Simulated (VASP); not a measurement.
# OsPt (R-3m) in VASP: a series of runs

Runs on OsPt. Level: PBEsol. Tasks: single point.

All numbers are computed with VASP 6.6.1; they aren't measurements. Logs are shortened: lines on timing, memory, paths and dates and some standing lists are left out, and cuts for length are marked.

### Step 1. The cell of the first run

It takes space group R-3m (No. 166, trigonal). Conventional cell: a = 2.705 Å, b = 2.705 Å, c = 14.096 Å, α = 90.00°, β = 90.00°, γ = 120.00°. Pt (site symmetry -3m) is surrounded by 6 Pt at 2.70 Å and 6 Os at 2.82 Å. Os (site symmetry -3m) is surrounded by 6 Os at 2.70 Å and 6 Pt at 2.82 Å.

The cell comes from a database or a generator and needn't be the stable form of this composition.

### Step 2. Single point, PBEsol (W replaced by Os, lengths x 0.964, strained and moved within the space group)

INCAR reads:

```
SYSTEM = OsPt
PREC = Accurate
ENCUT = 520
EDIFF = 1E-6
ISMEAR = 0
SIGMA = 0.1
LREAL = .False.
LASPH = .True.
NELM = 100
ALGO = Normal
ISIF = 2
LWAVE = .False.
LCHARG = .True.
GGA = PS
LELF = .True.
LVHAR = .True.
NBANDS = 16
```

KPOINTS reads:

```
regular mesh
0
Gamma
  9 9 9
  0 0 0
```

POSCAR reads:

```
OsPt
1.0
    1.3523432318      0.7807757289      4.6986174743
   -1.3523432318      0.7807757289      4.6986174743
    0.0000000000     -1.5615514578      4.6986174743
Pt Os
1 1
Direct
    0.0000000000      0.0000000000      0.0000000000
    0.5000000000      0.5000000000      0.5000000000
```

Potentials or basis: VASP PAW PBE potentials, release 64 (Pt, Os).

On the command line:

```sh
$ cat potpaw_PBE.64/Pt/POTCAR potpaw_PBE.64/Os/POTCAR > POTCAR
$ mpirun -np 1 vasp_std > vasp.out
```

OUTCAR:

```text
SYSTEM = OsPt
   PREC = Accurate
   ENCUT = 520
   EDIFF = 1E-6
   ISMEAR = 0
   LREAL = .False.
   LASPH = .True.
   NELM = 100
   ISIF = 2
   GGA = PS

 ion  position               nearest neighbor table
   1  0.000  0.000  0.000-   2 2.82   2 2.82   2 2.82   2 2.82   2 2.82   2 2.82
   2  0.500  0.500  0.500-   1 2.82   1 2.82   1 2.82   1 2.82   1 2.82   1 2.82

  LATTYP: Found a trigonal (rhomboedric) cell.
 ALAT       =     4.9513078197
 COS(alpha) =     0.8508016551

  Lattice vectors:

 A1 = (   1.3523432318,   0.7807757289,   4.6986174743)
 A2 = (  -1.3523432318,   0.7807757289,   4.6986174743)
 A3 = (   0.0000000000,  -1.5615514578,   4.6986174743)

Analysis of symmetry for initial positions (statically):
=====================================================================
 Subroutine PRICEL returns:
 Original cell was already a primitive cell.

 Routine SETGRP: Setting up the symmetry group for a
 trigonal (rhombohedral) supercell.

 Subroutine GETGRP returns: Found 12 space group operations
 (whereof 12 operations were pure point group operations)
 out of a pool of 12 trial point group operations.

The static configuration has the point symmetry D_3d.

Analysis of symmetry for dynamics (positions and initial velocities):
=====================================================================
 Subroutine PRICEL returns:
 Original cell was already a primitive cell.

 Routine SETGRP: Setting up the symmetry group for a
 trigonal (rhombohedral) supercell.

 Subroutine GETGRP returns: Found 12 space group operations
 (whereof 12 operations were pure point group operations)
 out of a pool of 12 trial point group operations.

The dynamic configuration has the point symmetry D_3d.

 Subroutine INISYM returns: Found 12 space group operations
 (whereof 12 operations are pure point group operations),
 and found     1 'primitive' translations

----------------------------------------------------------------------------------------

                                     Primitive cell

  volume of cell :      29.7670

  direct lattice vectors                    reciprocal lattice vectors
     1.352343232  0.780775729  4.698617474     0.369728622  0.213462920  0.070942854
    -1.352343232  0.780775729  4.698617474    -0.369728622  0.213462920  0.070942854
     0.000000000 -1.561551458  4.698617474     0.000000000 -0.426925839  0.070942854

  length of vectors
     4.951307820  4.951307820  4.951307820     0.432780037  0.432780037  0.432780037

  position of ions in fractional coordinates (direct lattice)
     0.000000000  0.000000000  0.000000000
     0.500000000  0.500000000  0.500000000

  ion indices of the primitive-cell ions
   primitive index   ion index
                 1           1
                 2           2

----------------------------------------------------------------------------------------

 KPOINTS: regular mesh

Automatic generation of k-mesh.
 Grid dimensions read from file:
 generate k-points for:    9    9    9

 Generating k-lattice:

  Cartesian coordinates                     Fractional coordinates (reciprocal lattice)
     0.041080958  0.023718102  0.007882539     0.111111111  0.000000000  0.000000000
    -0.041080958  0.023718102  0.007882539     0.000000000  0.111111111  0.000000000
     0.000000000 -0.047436204  0.007882539     0.000000000  0.000000000  0.111111111

  Length of vectors
     0.048086671  0.048086671  0.048086671

  Shift w.r.t. Gamma in fractional coordinates (k-lattice)
     0.000000000  0.000000000  0.000000000

 Subroutine IBZKPT returns following result:
 ===========================================

 Found     85 irreducible k-points:

 Following reciprocal coordinates:
            Coordinates               Weight
  0.000000  0.000000  0.000000      1.000000
  0.111111  0.000000  0.000000      6.000000
  0.222222  0.000000  0.000000      6.000000
  0.333333 -0.000000  0.000000      6.000000
  0.444444  0.000000  0.000000      6.000000
  0.111111  0.111111  0.000000      6.000000
[... 16 lines left out ...]
 -0.333333  0.333333  0.000000      6.000000
  0.444444  0.444444  0.000000      6.000000
 [... further k-points ...]
   k-points           NKPTS =     85   k-points in BZ     NKDIM =     85   number of bands    NBANDS=     16
   number of dos      NEDOS =    301   number of ions     NIONS =      2
   total plane-waves  NPLWV =  64000
   dimension x,y,z NGX =    40 NGY =   40 NGZ =   40
   dimension x,y,z NGXF=    80 NGYF=   80 NGZF=   80
   ions per type =               1   1
   NGX,Y,Z   is equivalent  to a cutoff of  13.43, 13.43, 13.43 a.u.
   NGXF,Y,Z  is equivalent  to a cutoff of  26.86, 26.86, 26.86 a.u.
 SYSTEM =  OsPt
   PREC   = accura    normal or accurate (medium, high low for compatibility)
   ISTART =      0    job   : 0-new  1-cont  2-samecut
   ICHARG =      2    charge: 1-file 2-atom 10-const
   ISPIN  =      1    spin polarized calculation?
   LNONCOLLINEAR =      F non collinear calculations
   LSORBIT =      F    spin-orbit coupling
   LASPH  =      T    aspherical Exc in radial PAW
   ENCUT  =  520.0 eV  38.22 Ry    6.18 a.u.   9.21  9.21  9.21*2*pi/ulx,y,z
   NELM   =    100;   NELMIN=  2; NELMDL= -5     # of ELM steps
   EDIFF  = 0.1E-05   stopping-criterion for ELM
   LREAL  =      F    real-space projection
   EDIFFG = 0.1E-04   stopping-criterion for IOM
   NSW    =      0    number of steps for IOM
   IBRION =     -1    ionic relax: 0-MD 1-quasi-New 2-CG
   NFREE  =      0    steps in history (QN), initial steepest desc. (CG)
   ISIF   =      2    stress and relaxation
   ISYM   =      2    0-nonsym 1-usesym 2-fastsym
   POTIM  = 0.5000    time-step for ionic-motion
   TEBEG  =    0.0;   TEEND  =   0.0 temperature during run
   PSTRESS=    0.0 pullay stress
   NELECT =      18.0000    total number of electrons
   NUPDOWN=      -1.0000    fix difference up-down
   EMIN   =  10.00;   EMAX   =-10.00  energy-range for DOS
   EFERMI =   0.00;   METHOD = LEGACY
   ISMEAR =     0;   SIGMA  =   0.10  broadening in eV -4-tet -1-fermi 0-gaus
   EFERMI_NEDOS =   21; number of points for ismear=-14 and -15
   IALGO  =     38    algorithm
   IMIX   =      4    mixing-type and parameters
     AMIX     =   0.40;   BMIX     =  1.00
     AMIX_MAG =   1.60;   BMIX_MAG =  1.00
  volume/ion in A,a.u.               =      14.88       100.44
  Fermi-wavevector in a.u.,A,eV,Ry     =   1.384376  2.616092 26.075533  1.916498
  Thomas-Fermi vector in A             =   2.508886
   LORBIT       =      0    0 simple, 1 ext, 2 COOP (PROOUT), +10 PAW based schemes
   GGA     = PS    functional components
   LHFCALC =     F    Hartree Fock is set to
   AEXX    =    0.0000 exact exchange contribution
   IVDW    =     0    specifies the selected vdW correction
   LEPSILON=     F    determine dielectric tensor
   LRPA    =     F    only Hartree local field effects (RPA)
 non-spin polarized calculation
 Gauss-broadening in eV      SIGMA  =   0.10
  energy-cutoff  :      520.00
  volume of cell :       29.77
 maximum number of plane-waves:       815
 NGX is ok and might be reduce to    40
   NGX = 19   NGY = 19   NGZ = 19

 number of electron      18.0000000 magnetization

 Free energy of the ion-electron system (eV)
  ---------------------------------------------------
  ext. energy  EPLUGINS =         0.00000000
  ---------------------------------------------------
  free energy    TOTEN  =       -18.73198179 eV

  energy without entropy =      -18.72110940  energy(sigma->0) =      -18.72654559

 E-fermi :  10.1153     XC(G=0): -13.7540

 val. band max:       10.0842591519   @ k =   0.3333  -0.0000   0.0000
 cond. band min:      10.1168563532   @ k =  -0.3333  -0.4444   0.1111
 fundamental gap:      0.0325972013
 Fermi energy:        10.1152773744

 k-point     1 :       0.0000    0.0000    0.0000
  band No.  band energies     occupation
      1      -0.5875      2.00000
      2       2.2674      2.00000
      3       5.8642      2.00000
      4       5.9468      2.00000
      5       5.9468      2.00000
      6       7.0661      2.00000
[... 8 lines left out ...]
     15      24.3368      0.00000
     16      28.3775      0.00000

 k-point     2 :       0.1111    0.0000    0.0000
  band No.  band energies     occupation
      1      -0.0943      2.00000
      2       2.7228      2.00000
      3       5.6526      2.00000
      4       6.0919      2.00000
      5       6.2961      2.00000
      6       6.5573      2.00000
[... 8 lines left out ...]
     15      25.2219      0.00000
     16      28.2041      0.00000

 k-point     3 :       0.2222    0.0000    0.0000
  band No.  band energies     occupation
      1       1.2149      2.00000
      2       3.7002      2.00000
      3       5.1929      2.00000
      4       5.4740      2.00000
      5       6.2605      2.00000
      6       7.1464      2.00000
[... 8 lines left out ...]
     15      25.9025      0.00000
     16      27.1914      0.00000

 k-point     4 :       0.3333   -0.0000    0.0000
  band No.  band energies     occupation
      1       2.6453      2.00000
      2       3.8563      2.00000
      3       4.6741      2.00000
      4       5.2531      2.00000
      5       6.1584      2.00000
      6       6.7324      2.00000
[... 8 lines left out ...]
     15      23.6188      0.00000
     16      27.1995      0.00000
[... 324 lines left out ...]
 k-point    22 :      -0.4444    0.3333   -0.0000
  band No.  band energies     occupation
      1       3.5144      2.00000
      2       3.6640      2.00000
      3       4.3381      2.00000
      4       5.5176      2.00000
      5       6.4209      2.00000
      6       7.1416      2.00000
[... 8 lines left out ...]
     15      21.4687      0.00000
     16      23.7619      0.00000

 k-point    23 :      -0.3333    0.3333    0.0000
  band No.  band energies     occupation
      1       4.1158      2.00000
      2       4.6776      2.00000
      3       4.6885      2.00000
      4       5.1456      2.00000
      5       5.6079      2.00000
      6       6.8461      2.00000
[... 8 lines left out ...]
     15      20.5356      0.00000
     16      23.3479      0.00000

 k-point    24 :       0.4444    0.4444    0.0000
  band No.  band energies     occupation
      1       2.3976      2.00000
      2       2.7388      2.00000
      3       3.3104      2.00000
      4       5.9214      2.00000
      5       6.6339      2.00000
      6       8.9928      2.00000
[... 8 lines left out ...]
     15      21.4517      0.00000
     16      22.5026      0.00000

 [... further k-points ...]
[... 5 lines left out ...]
  --------------------------------------------------------------------------------------
  -------------------------------------------------------------------------------------
  Total       -0.4622852     -0.4622852     -4.2086159     -0.0000000      0.0000000      0.0000000
  in kB      -24.8820399    -24.8820399   -226.5245591     -0.0000000      0.0000000      0.0000000
  external PRESSURE =     -92.0962130 kB  Pullay stress =       0.0000000 kB

 VOLUME and BASIS-vectors are now :
 -----------------------------------------------------------------------------
  energy-cutoff  :      520.00
  volume of cell :       29.77
      direct lattice vectors                 reciprocal lattice vectors
     1.352343232  0.780775729  4.698617474     0.369728622  0.213462920  0.070942854
    -1.352343232  0.780775729  4.698617474    -0.369728622  0.213462920  0.070942854
     0.000000000 -1.561551458  4.698617474     0.000000000 -0.426925839  0.070942854

 POSITION                                       TOTAL-FORCE (eV/Angst)
 -----------------------------------------------------------------------------------
      0.00000      0.00000      0.00000         0.000000      0.000000      0.000000
      0.00000      0.00000      7.04793        -0.000000     -0.000000     -0.000000
 -----------------------------------------------------------------------------------
    total drift:                               -0.000000     -0.000000     -0.000000

  FREE ENERGIE OF THE ION-ELECTRON SYSTEM (eV)
  ---------------------------------------------------
  free  energy   TOTEN  =       -18.7319817850 eV

  energy  without entropy=      -18.7211094011  energy(sigma->0) =      -18.72654559
```

Wall time 62 s (1 thread of Intel Xeon Platinum 8488C (Sapphire Rapids), shared host); peak memory 0.27 GiB.

Results:

| Property | Result |
| --- | --- |
| Free energy | -18.7320 eV |
| Pressure | -9.2 GPa |
| Band gap on the k mesh | none (metal or under the smearing width) |

Caveat: the PAW data sets were made with another functional, which shifts forces and pressure a little.

### Step 3. Single point, PBEsol (W replaced by Os, lengths x 0.964, strained and moved within the space group)

INCAR reads:

```
SYSTEM = OsPt
PREC     = Accurate       ! precision mode
ENCUT    = 520            ! plane-wave cutoff, eV
EDIFF    = 1E-7           ! SCF threshold, eV
ISMEAR   = 0              ! smearing method
SIGMA    = 0.1            ! smearing width, eV
LREAL    = .False.        ! projectors in reciprocal space
LASPH    = .True.         ! aspherical terms in the spheres
NELM     = 100            ! most SCF steps
ALGO     = Normal         ! electronic algorithm
ISIF     = 2              ! what is computed and relaxed
LWAVE    = .False.        ! write WAVECAR
LCHARG   = .False.        ! write CHGCAR
GGA      = PS             ! functional
NBANDS   = 16             ! bands
```

KPOINTS reads:

```
Automatic mesh
0
Gamma
  18 18 18
  0 0 0
```

POSCAR is that of step 2.

Potentials or basis: VASP PAW PBE potentials, release 64 (Pt, Os).

On the command line:

```sh
$ cat potpaw_PBE.64/Pt/POTCAR potpaw_PBE.64/Os/POTCAR > POTCAR
$ mpirun -np 1 vasp_std > vasp.out
```

Run time: 7.7 min. Hardware: 1 thread of Intel Xeon Platinum 8488C (Sapphire Rapids), shared host; peak memory 0.49 GiB.

Results (log left out):

* Free energy: -18.7070 eV
* Pressure: -9.0 GPa
* Band gap on the k mesh: none (metal or under the smearing width)

Stress tensor (GPa, compression positive):
```
 -1.60   0.00   0.00
  0.00  -1.60   0.00
  0.00   0.00 -23.92
```

Levels at points of the mesh, in eV from the Fermi level:
```tsv
k point	band 5	band 6	band 7	band 8	band 9	band 10	band 11	band 12	band 13	band 14
(0.00, 0.00, 0.00)	-4.15	-3.07	-3.07	-1.32	-1.26	-1.26	1.07	1.07	5.82	14.04
(0.50, 0.00, 0.00)	-3.93	-2.95	-2.58	-0.76	0.03	2.70	3.15	4.28	7.25	8.62
(0.50, 0.50, 0.00)	-3.52	-0.54	0.01	0.15	0.89	1.47	1.68	2.73	7.01	10.09
(0.50, 0.50, 0.50)	-4.00	-3.97	-2.43	-2.43	-1.77	-1.77	0.34	0.34	12.02	12.83
```

Caveat: the PAW data sets were made with another functional, which shifts forces and pressure a little. Spin-orbit coupling is left out, which matters for the levels of Os, Pt.
